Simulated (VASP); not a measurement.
# HfO2 in VASP: notebook, part 2 of 2

VASP 6.6.1. Earlier steps stand in the parts before.

### Step 3. Single point, PBE

This run uses another cell than the first one, of 40.06 Å³/atom, 1.160 times its volume.

Contents of INCAR:

```
SYSTEM = HfO2
ALGO = Normal ; DIPOL = 0.5 0.5 0.289
EDIFF = 1E-6 ; ENCUT = 520
GGA = PE ; IDIPOL = 3
ISIF = 2 ; ISMEAR = 0
LASPH = .True. ; LCHARG = .False.
LDIPOL = .True. ; LREAL = .False.
LWAVE = .False. ; NBANDS = 31
NELM = 80 ; PREC = Accurate
SIGMA = 0.05
```

Contents of KPOINTS:

```
k-points
0
Gamma
  9 9 1
  0 0 0
```

Contents of POSCAR:

```
HfO2
1.0
    3.6049267394      0.0000000000      0.0000000000
   -1.8024633697      3.1219581351      0.0000000000
    0.0000000000      0.0000000000     21.3571542810
O Hf
4 2
Direct
    0.0000000000      0.0000000000      0.1872908697
    0.3333333333      0.6666666667      0.2562001055
    0.6666666667      0.3333333333      0.3199614301
    0.0000000000      0.0000000000      0.3913046734
    0.6666666667      0.3333333333      0.2217454875
    0.3333333333      0.6666666667      0.3546288040
```

Potentials or basis: VASP PAW PBE potentials, release 64 (O, Hf_pv).

The run is started by

```
$ cat potpaw_PBE.64/O/POTCAR potpaw_PBE.64/Hf_pv/POTCAR > POTCAR
$ mpirun -np 1 vasp_std > vasp.out
```

OUTCAR:

```text
SYSTEM = HfO2
   EDIFF = 1E-6
   ENCUT = 520
   GGA = PE
   ISIF = 2
   ISMEAR = 0
   LASPH = .True.
   LREAL = .False.
   NELM = 80
   PREC = Accurate

 ion  position               nearest neighbor table
   1  0.000  0.000  0.187-   5 2.21   5 2.21   5 2.21
   2  0.333  0.667  0.256-   6 2.10   5 2.21   5 2.21   5 2.21
   3  0.667  0.333  0.320-   5 2.10   6 2.21   6 2.21   6 2.21
   4  0.000  0.000  0.391-   6 2.22   6 2.22   6 2.22
   5  0.667  0.333  0.222-   3 2.10   1 2.21   1 2.21   1 2.21   2 2.21   2 2.21   2 2.21   6 3.52
                             6 3.52   6 3.52
   6  0.333  0.667  0.355-   2 2.10   3 2.21   3 2.21   3 2.21   4 2.22   4 2.22   4 2.22   5 3.52
                             5 3.52   5 3.52

  LATTYP: Found a hexagonal cell.
 ALAT       =     3.6049267394
 C/A-ratio  =     5.9244350371

  Lattice vectors:

 A1 = (   3.6049267394,   0.0000000000,   0.0000000000)
 A2 = (  -1.8024633697,   3.1219581351,   0.0000000000)
 A3 = (   0.0000000000,   0.0000000000,  21.3571542810)

Analysis of symmetry for initial positions (statically):
=====================================================================
 Subroutine PRICEL returns:
 Original cell was already a primitive cell.

 Routine SETGRP: Setting up the symmetry group for a
 hexagonal supercell.

 Subroutine GETGRP returns: Found  6 space group operations
 (whereof  6 operations were pure point group operations)
 out of a pool of 24 trial point group operations.

The static configuration has the point symmetry C_3v.

Analysis of symmetry for dynamics (positions and initial velocities):
=====================================================================
 Subroutine PRICEL returns:
 Original cell was already a primitive cell.

 Routine SETGRP: Setting up the symmetry group for a
 hexagonal supercell.

 Subroutine GETGRP returns: Found  6 space group operations
 (whereof  6 operations were pure point group operations)
 out of a pool of 24 trial point group operations.

The dynamic configuration has the point symmetry C_3v.

 Subroutine INISYM returns: Found  6 space group operations
 (whereof  6 operations are pure point group operations),
 and found     1 'primitive' translations

----------------------------------------------------------------------------------------

                                     Primitive cell

  volume of cell :     240.3626

  direct lattice vectors                    reciprocal lattice vectors
     3.604926739  0.000000000  0.000000000     0.277398148  0.160155895  0.000000000
    -1.802463370  3.121958135  0.000000000     0.000000000  0.320311790  0.000000000
     0.000000000  0.000000000 21.357154281     0.000000000  0.000000000  0.046822717

  length of vectors
     3.604926739  3.604926739 21.357154281     0.320311790  0.320311790  0.046822717

  position of ions in fractional coordinates (direct lattice)
     0.000000000  0.000000000  0.187290870
     0.333333333  0.666666667  0.256200105
     0.666666667  0.333333333  0.319961430
     0.000000000  0.000000000  0.391304673
     0.666666667  0.333333333  0.221745488
     0.333333333  0.666666667  0.354628804

  ion indices of the primitive-cell ions
   primitive index   ion index
                 1           1
                 2           2
[... 45 lines left out ...]
   k-points           NKPTS =     12   k-points in BZ     NKDIM =     12   number of bands    NBANDS=     31
   number of dos      NEDOS =    301   number of ions     NIONS =      6
   total plane-waves  NPLWV = 125440
   dimension x,y,z NGX =    28 NGY =   28 NGZ =  160
   dimension x,y,z NGXF=    56 NGYF=   56 NGZF=  320
   ions per type =               4   2
   NGX,Y,Z   is equivalent  to a cutoff of  12.91, 12.91, 12.45 a.u.
   NGXF,Y,Z  is equivalent  to a cutoff of  25.83, 25.83, 24.91 a.u.
 SYSTEM =  HfO2
   PREC   = accura    normal or accurate (medium, high low for compatibility)
   ISTART =      0    job   : 0-new  1-cont  2-samecut
   ICHARG =      2    charge: 1-file 2-atom 10-const
   ISPIN  =      1    spin polarized calculation?
   LNONCOLLINEAR =      F non collinear calculations
   LSORBIT =      F    spin-orbit coupling
   LASPH  =      T    aspherical Exc in radial PAW
   ENCUT  =  520.0 eV  38.22 Ry    6.18 a.u.   6.70  6.70 39.71*2*pi/ulx,y,z
   NELM   =     80;   NELMIN=  2; NELMDL= -5     # of ELM steps
   EDIFF  = 0.1E-05   stopping-criterion for ELM
   LREAL  =      F    real-space projection
   EDIFFG = 0.1E-04   stopping-criterion for IOM
   NSW    =      0    number of steps for IOM
   IBRION =     -1    ionic relax: 0-MD 1-quasi-New 2-CG
   NFREE  =      0    steps in history (QN), initial steepest desc. (CG)
   ISIF   =      2    stress and relaxation
   ISYM   =      2    0-nonsym 1-usesym 2-fastsym
   POTIM  = 0.5000    time-step for ionic-motion
   TEBEG  =    0.0;   TEEND  =   0.0 temperature during run
   PSTRESS=    0.0 pullay stress
   NELECT =      44.0000    total number of electrons
   NUPDOWN=      -1.0000    fix difference up-down
   EMIN   =  10.00;   EMAX   =-10.00  energy-range for DOS
   EFERMI =   0.00;   METHOD = LEGACY
   ISMEAR =     0;   SIGMA  =   0.05  broadening in eV -4-tet -1-fermi 0-gaus
   EFERMI_NEDOS =   21; number of points for ismear=-14 and -15
   IALGO  =     38    algorithm
   IMIX   =      4    mixing-type and parameters
     AMIX     =   0.40;   BMIX     =  1.00
     AMIX_MAG =   1.60;   BMIX_MAG =  1.00
  volume/ion in A,a.u.               =      40.06       270.34
  Fermi-wavevector in a.u.,A,eV,Ry     =   0.929544  1.756584 11.756149  0.864053
  Thomas-Fermi vector in A             =   2.055838
   LORBIT       =      0    0 simple, 1 ext, 2 COOP (PROOUT), +10 PAW based schemes
   GGA     = PE    functional components
   LHFCALC =     F    Hartree Fock is set to
   AEXX    =    0.0000 exact exchange contribution
   IVDW    =     0    specifies the selected vdW correction
   LEPSILON=     F    determine dielectric tensor
   LRPA    =     F    only Hartree local field effects (RPA)
 non-spin polarized calculation
 Gauss-broadening in eV      SIGMA  =   0.05
  energy-cutoff  :      520.00
  volume of cell :      240.36
 maximum number of plane-waves:      6535
 NGX is ok and might be reduce to    28
   NGX = 13   NGY = 13   NGZ = 79

 dipolmoment           0.000000      0.000000     -0.000001 electrons x Angstroem

 number of electron      43.9999993 magnetization

 dipolmoment           0.000000      0.000000      0.019435 electrons x Angstroem

 Free energy of the ion-electron system (eV)
  ---------------------------------------------------
  ext. energy  EPLUGINS =         0.00000000
  ---------------------------------------------------
  free energy    TOTEN  =       -59.23973204 eV

  energy without entropy =      -59.23973204  energy(sigma->0) =      -59.23973204

 E-fermi :  -3.4733     XC(G=0):  -3.9226

 val. band max:       -3.7780734096   @ k =   0.3333   0.1111   0.0000
 cond. band min:       0.6178934153   @ k =   0.0000   0.0000   0.0000
 fundamental gap:      4.3959668249
 Fermi energy:        -3.4733003841

 k-point     1 :       0.0000    0.0000    0.0000
  band No.  band energies     occupation
      1     -33.7352      2.00000
      2     -33.4675      2.00000
      3     -33.2838      2.00000
      4     -33.2838      2.00000
      5     -33.2502      2.00000
      6     -33.2502      2.00000
[... 397 lines left out ...]
     30       3.8443      0.00000
     31       4.0612      0.00000

------------------------ aborting loop because EDIFF is reached ----------------------------------------

 vacuum level on the upper side and lower side of the slab       (xc-potential included)        -0.006        -0.308

  FORCE on cell =-STRESS in cart. coord.  units (eV):
  Direction    XX          YY          ZZ          XY          YZ          ZX
  --------------------------------------------------------------------------------------
  -------------------------------------------------------------------------------------
  Total       -8.0053938     -8.0053938     -0.5690874      0.0000000      0.0000000      0.0000000
  in kB      -53.3612974    -53.3612974     -3.7933478      0.0000000      0.0000000      0.0000000
  external PRESSURE =     -36.8386475 kB  Pullay stress =       0.0000000 kB

 VOLUME and BASIS-vectors are now :
 -----------------------------------------------------------------------------
  energy-cutoff  :      520.00
  volume of cell :      240.36
      direct lattice vectors                 reciprocal lattice vectors
     3.604926739  0.000000000  0.000000000     0.277398148  0.160155895  0.000000000
    -1.802463370  3.121958135  0.000000000     0.000000000  0.320311790  0.000000000
     0.000000000  0.000000000 21.357154281     0.000000000  0.000000000  0.046822717

 POSITION                                       TOTAL-FORCE (eV/Angst)
 -----------------------------------------------------------------------------------
      0.00000      0.00000      4.00000        -0.000000      0.000000     -0.385306
     -0.00000      2.08131      5.47171        -0.000000      0.000000      0.146069
      1.80246      1.04065      6.83347         0.000000      0.000000     -0.010983
      0.00000      0.00000      8.35715        -0.000000      0.000000     -0.096105
      1.80246      1.04065      4.73585        -0.000000      0.000000      0.519804
     -0.00000      2.08131      7.57386        -0.000000     -0.000000     -0.173479
 -----------------------------------------------------------------------------------
    total drift:                               -0.000000      0.000000      0.000957

  FREE ENERGIE OF THE ION-ELECTRON SYSTEM (eV)
  ---------------------------------------------------
  free  energy   TOTEN  =       -59.2397320436 eV

  energy  without entropy=      -59.2397320436  energy(sigma->0) =      -59.23973204

 vacuum level on the upper side and lower side of the slab         2.934         2.627
```

It took 2.6 min on 1 thread of Intel Xeon Platinum 8259CL at 2.50GHz (Skylake/Cascade Lake), shared host; peak memory 0.37 GiB.

Results:

```yaml
Free_energy: -59.2397 eV
Largest_force: 0.520 eV/Å
Band_gap_on_the_k_mesh: 4.40 eV, indirect (least direct gap 4.64 eV)
```

Forces in eV/Å, atoms in the order of the input:
```
O    0.000  0.000 -0.385
O    0.000  0.000  0.146
O    0.000  0.000 -0.011
O    0.000  0.000 -0.096
Hf   0.000  0.000  0.520
Hf   0.000  0.000 -0.173
```

Levels at points of the mesh, in eV from the valence-band top:
| k point | band 18 | band 19 | band 20 | band 21 | band 22 | band 23 | band 24 | band 25 | band 26 | band 27 |
| --- | --- | --- | --- | --- | --- | --- | --- | --- | --- | --- |
| (0.00, 0.00, 0.00) | -1.08 | -0.86 | -0.86 | -0.37 | -0.37 | 4.40 | 4.40 | 4.74 | 4.84 | 4.84 |

Caveat: spin-orbit coupling is left out, which moves the levels of the heavy elements.

### Step 4. Relaxation of the atoms, PBE

Contents of INCAR:

```
PREC     = Accurate       # precision mode
ENCUT    = 520            # plane-wave cutoff, eV
EDIFF    = 1E-6           # SCF threshold, eV
ISMEAR   = 0              # smearing method
SIGMA    = 0.05           # smearing width, eV
LREAL    = F              # projectors in reciprocal space
LASPH    = T              # aspherical terms in the spheres
NELM     = 80             # most SCF steps
ALGO     = Normal         # electronic algorithm
ISIF     = 2              # what is computed and relaxed
LWAVE    = F              # write WAVECAR
LCHARG   = F              # write CHGCAR
LDIPOL   = T            
IDIPOL   = 3            
DIPOL    = 0.5 0.5 0.500
GGA      = PE             # functional
IBRION   = 2              # ionic algorithm
NSW      = 70             # ionic steps
EDIFFG   = -0.03          # ionic threshold
```

Contents of KPOINTS:

```
Automatic mesh
0
Gamma
  9 9 1
```

Contents of POSCAR:

```
HfO2
1.0
    3.6049267394      0.0000000000      0.0000000000
   -1.8024633697      3.1219581351      0.0000000000
    0.0000000000      0.0000000000     18.4151155359
O Hf
4 2
Selective dynamics
Direct
    0.0000000000      0.0000000000      0.3801225133  F F F
    0.3333333333      0.6666666667      0.4600408378  F F F
    0.6666666667      0.3333333333      0.5399591622  T T T
    0.0000000000      0.0000000000      0.6198774867  T T T
    0.6666666667      0.3333333333      0.4200816755  F F F
    0.3333333333      0.6666666667      0.5799183245  T T T
```

The run is started by

```
$ cat potpaw_PBE.64/O/POTCAR potpaw_PBE.64/Hf_pv/POTCAR > POTCAR
$ mpirun -np 1 vasp_std > vasp.out
```

Run time: 16 min. Hardware: 1 thread of AMD EPYC 7R13, shared host; peak memory 0.32 GiB.

It converged, with:

- Free energy: -59.2430 eV
- Energy gained by relaxing: 19.9 meV/atom
- Ionic steps: 10
- Band gap on the k mesh: 4.42 eV, indirect (least direct gap 4.68 eV)

The path:
```
step  energy change (eV)  largest force on free atoms (eV/Å)  pressure (GPa)
   1              0.0000                              1.2993           -5.41
   2             -0.0639                              0.8036           -5.20
   3             -0.0641                              0.8060           -5.19
   4             -0.0916                              0.4866           -4.98
   5             -0.0923                              0.4908           -4.94
   6             -0.1056                              0.3369           -4.63
   7             -0.1192                              0.1308           -3.83
   8             -0.1192                              0.1363           -3.88
   9             -0.1182                              0.2760           -3.81
  10             -0.1195                              0.0035           -3.85
```

Final structure:
```xyz
6
Lattice="3.6049 0.0000 0.0000 -1.8025 3.1220 0.0000 0.0000 0.0000 18.4151" Properties=species:S:1:pos:R:3 pbc="T T T"
O     0.0000    0.0000    7.0000
O     0.0000    2.0813    8.4717
O     1.8025    1.0407    9.8200
O     0.0000    0.0000   11.3255
Hf    1.8025    1.0407    7.7359
Hf    0.0000    2.0813   10.5531
```

Levels at points of the mesh, in eV from the valence-band top:
| k point | band 19 | band 20 | band 21 | band 22 | band 23 | band 24 | band 25 | band 26 |
| --- | --- | --- | --- | --- | --- | --- | --- | --- |
| (0.00, 0.00, 0.00) | -0.87 | -0.87 | -0.38 | -0.38 | 4.42 | 4.42 | 4.75 | 4.88 |

Caveat: spin-orbit coupling is left out, which moves the levels of the heavy elements.

### Step 5. Summary

```tsv
task	cell	atoms held fixed (from 0)	gap on the mesh (eV)	largest force (eV/Å)
single point	a = 3.605, b = 3.605, c = 18.415 Å, angles 90.0, 90.0, 120.0°, 6 atoms	-	4.40	0.52
single point	a = 3.605, b = 3.605, c = 21.357 Å, angles 90.0, 90.0, 120.0°, 6 atoms	-	4.40	0.52
relaxation of the atoms	atoms relaxed from a = 3.605, b = 3.605, c = 18.415 Å, angles 90.0, 90.0, 120.0°, 6 atoms	[0, 4, 1]	4.42	-
```

Alike in all rows: level PBE; potentials or basis VASP PAW PBE potentials, release 64 (O, Hf_pv); no spin polarisation; k mesh 9 × 9 × 1; cutoff (eV) 520; smearing gaussian 0.05 eV.

Caveats: spin-orbit coupling is left out, which moves the levels of the heavy elements.

Total energies depend on the potentials used, so only differences within one code and one set of settings carry meaning.
